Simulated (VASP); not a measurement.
# SbPb (Fm-3m) in VASP: further runs, part 2 of 2

VASP 6.6.1. The steps go on from the part before.

## 4. Single point, BLYP+D3(BJ)

This run uses another cell than the first one, of 31.24 Å³/atom.

The input, INCAR:

```
PREC     = Accurate       # precision mode
ENCUT    = 520            # plane-wave cutoff, eV
EDIFF    = 1E-6           # SCF threshold, eV
ISMEAR   = 1              # smearing method
SIGMA    = 0.1            # smearing width, eV
LREAL    = False          # projectors in reciprocal space
LASPH    = True           # aspherical terms in the spheres
NELM     = 100            # most SCF steps
ALGO     = Normal         # electronic algorithm
ISIF     = 2              # what is computed and relaxed
LWAVE    = False          # write WAVECAR
LCHARG   = False          # write CHGCAR
GGA      = B5             # functional
ALDAX    = 1.0          
AGGAX    = 1.0          
AGGAC    = 1.0          
ALDAC    = 0.0          
IVDW     = 12             # dispersion correction
VDW_S6   = 1.0          
VDW_S8   = 2.6996       
VDW_A1   = 0.4298       
VDW_A2   = 4.2359       
NBANDS   = 16             # bands
```

The input, KPOINTS:

```
Automatic mesh
0
Gamma
  8 8 8
```

The input, POSCAR:

```
SbPb
1.0
    0.0000000000      3.1494406055      3.1494406055
    3.1494406055      0.0000000000      3.1494406055
    3.1494406055      3.1494406055      0.0000000000
Sb Pb
1 1
Direct
    0.5000000000      0.5000000000      0.5000000000
    0.0000000000      0.0000000000      0.0000000000
```

Potentials or basis: VASP PAW PBE potentials, release 64 (Sb, Pb_d).

Command:

```sh
$ cat potpaw_PBE.64/Sb/POTCAR potpaw_PBE.64/Pb_d/POTCAR > POTCAR
$ mpirun -np 1 vasp_std > vasp.out
```

OUTCAR:

```text
PREC = Accurate
   ENCUT = 520
   EDIFF = 1E-6
   ISMEAR = 1
   LREAL = False
   LASPH = True
   NELM = 100
   ISIF = 2
   GGA = B5
   IVDW = 12
 IVDW          = 12

 ion  position               nearest neighbor table
   1  0.500  0.500  0.500-   2 3.15   2 3.15   2 3.15   2 3.15   2 3.15   2 3.15
   2  0.000  0.000  0.000-   1 3.15   1 3.15   1 3.15   1 3.15   1 3.15   1 3.15

  LATTYP: Found a face centered cubic cell.
 ALAT       =     6.2988812110

  Lattice vectors:

 A1 = (   0.0000000000,   3.1494406055,   3.1494406055)
 A2 = (   3.1494406055,   0.0000000000,   3.1494406055)
 A3 = (   3.1494406055,   3.1494406055,   0.0000000000)

Analysis of symmetry for initial positions (statically):
=====================================================================
 Subroutine PRICEL returns:
 Original cell was already a primitive cell.

 Routine SETGRP: Setting up the symmetry group for a
 face centered cubic supercell.

 Subroutine GETGRP returns: Found 48 space group operations
 (whereof 48 operations were pure point group operations)
 out of a pool of 48 trial point group operations.

The static configuration has the point symmetry O_h .

Analysis of symmetry for dynamics (positions and initial velocities):
=====================================================================
 Subroutine PRICEL returns:
 Original cell was already a primitive cell.

 Routine SETGRP: Setting up the symmetry group for a
 face centered cubic supercell.

 Subroutine GETGRP returns: Found 48 space group operations
 (whereof 48 operations were pure point group operations)
 out of a pool of 48 trial point group operations.

The dynamic configuration has the point symmetry O_h .

 Subroutine INISYM returns: Found 48 space group operations
 (whereof 48 operations are pure point group operations),
 and found     1 'primitive' translations

----------------------------------------------------------------------------------------
[... 113 lines left out ...]
     AMIX_MAG =   1.60;   BMIX_MAG =  1.00
  volume/ion in A,a.u.               =      31.24       210.81
  Fermi-wavevector in a.u.,A,eV,Ry     =   1.100904  2.080406 16.490107  1.211989
  Thomas-Fermi vector in A             =   2.237322
   LORBIT       =      0    0 simple, 1 ext, 2 COOP (PROOUT), +10 PAW based schemes
   GGA     = B5    functional components
   LHFCALC =     F    Hartree Fock is set to
   AEXX    =    0.0000 exact exchange contribution
   IVDW    =    12    specifies the selected vdW correction
   LEPSILON=     F    determine dielectric tensor
   LRPA    =     F    only Hartree local field effects (RPA)
 non-spin polarized calculation
 Methfessel and Paxton  Order N= 1 SIGMA  =   0.10
  energy-cutoff  :      520.00
  volume of cell :       62.48
 maximum number of plane-waves:      1705
 NGX is ok and might be reduce to    36
   NGX = 17   NGY = 17   NGZ = 17

 number of electron      18.9999998 magnetization

 Free energy of the ion-electron system (eV)
  ---------------------------------------------------
  ext. energy  EPLUGINS =         0.00000000
  ---------------------------------------------------
  free energy    TOTEN  =        -6.08712391 eV

  energy without entropy =       -6.08980803  energy(sigma->0) =       -6.08801862

 E-fermi :   6.9298     XC(G=0):  -9.0279

 val. band max:        6.8242415491   @ k =  -0.1250   0.1250   0.0000
 cond. band min:       7.0084618607   @ k =  -0.2500   0.2500   0.0000
 fundamental gap:      0.1842203115
 Fermi energy:         6.9298290007

 k-point     1 :       0.0000    0.0000    0.0000
  band No.  band energies     occupation
      1      -9.8037      2.00000
      2      -9.8037      2.00000
      3      -9.7763      2.00000
      4      -9.7763      2.00000
      5      -9.7763      2.00000
      6      -4.7475      2.00000
[... 433 lines left out ...]
      3      -9.7689      2.00000
      4      -9.7607      2.00000
      5      -9.7495      2.00000
      6      -2.0058      2.00000
[... 8 lines left out ...]
     15      14.6130      0.00000
     16      17.2550      0.00000

 [... further k-points ...]

------------------------ aborting loop because EDIFF is reached ----------------------------------------

 Edisp (eV)   -2.05928

 E8    (eV) :    -1.5925

  FORCE on cell =-STRESS in cart. coord.  units (eV):
  Direction    XX          YY          ZZ          XY          YZ          ZX
  --------------------------------------------------------------------------------------
  -------------------------------------------------------------------------------------
  Total       0.04442     0.04442     0.04442     0.00000    -0.00000     0.00000
  in kB       1.13901     1.13901     1.13901     0.00000    -0.00000     0.00000
  external pressure =        1.14 kB  Pullay stress =        0.00 kB

 VOLUME and BASIS-vectors are now :
 -----------------------------------------------------------------------------
  energy-cutoff  :      520.00
  volume of cell :       62.48
      direct lattice vectors                 reciprocal lattice vectors
     0.000000000  3.149440606  3.149440606    -0.158758352  0.158758352  0.158758352
     3.149440606  0.000000000  3.149440606     0.158758352 -0.158758352  0.158758352
     3.149440606  3.149440606  0.000000000     0.158758352  0.158758352 -0.158758352

 POSITION                                       TOTAL-FORCE (eV/Angst)
 -----------------------------------------------------------------------------------
      3.14944      3.14944      3.14944         0.000000     -0.000000      0.000000
      0.00000      0.00000      0.00000        -0.000000      0.000000     -0.000000
 -----------------------------------------------------------------------------------
    total drift:                               -0.000000      0.000000      0.000000

  FREE ENERGIE OF THE ION-ELECTRON SYSTEM (eV)
  ---------------------------------------------------
  free  energy   TOTEN  =        -8.1464013232 eV

  energy  without entropy=       -8.1490854515  energy(sigma->0) =       -8.14729603
```

stdout:

```text
POSCAR found type information on POSCAR SbPb
 POSCAR found :  2 types and       2 ions
 scaLAPACK will be used
 -----------------------------------------------------------------------------
|                                                                             |
|                                                                             |
|     You enforced a specific xc type in the INCAR file but a different       |
|     I HOPE YOU KNOW WHAT YOU ARE DOING!                                     |
|                                                                             |
 -----------------------------------------------------------------------------

 LDA part: xc-table for (Slater(with rela. corr.)+VWN5), standard interpolation
 POSCAR, INCAR and KPOINTS ok, starting setup
 FFT: planning ... GRIDC
 FFT: planning ... GRID_SOFT
 FFT: planning ... GRID
 WAVECAR not read
 entering main loop
```

Wall time 83 s (1 thread of Intel Xeon 8259CL, shared host); peak memory 0.22 GiB.

Results:

- Free energy: -8.1464 eV
- Pressure: 0.1 GPa
- Band gap on the k mesh: zero (an odd number of electrons rules out a gap without spin polarisation)
- Dispersion energy per atom: -1.030 eV

Caveat: the PAW data sets were made with another functional, which shifts forces and pressure a little; spin-orbit coupling is left out, which moves the levels of the heavy elements.

## 5. The runs side by side

```tsv
level	cell	gap on the mesh (eV)	pressure (GPa)
PBEsol+D3(BJ)	a = 4.358 Å, angles 60.0°, 2 atoms	none	-0.1
PBEsol	a = 4.425 Å, angles 60.0°, 2 atoms	none	-0.1
BLYP+D3(BJ)	a = 4.454 Å, angles 60.0°, 2 atoms	none	0.1
```

Alike in all rows: task single point; potentials or basis VASP PAW PBE potentials, release 64 (Sb, Pb_d); no spin polarisation; k mesh 8 × 8 × 8; cutoff (eV) 520; smearing methfessel-paxton 0.1 eV.

Caveats: the PAW data sets were made with another functional, which shifts forces and pressure a little; spin-orbit coupling is left out, which moves the levels of the heavy elements.

Total energies depend on the potentials used, so only differences within one code and one set of settings carry meaning.
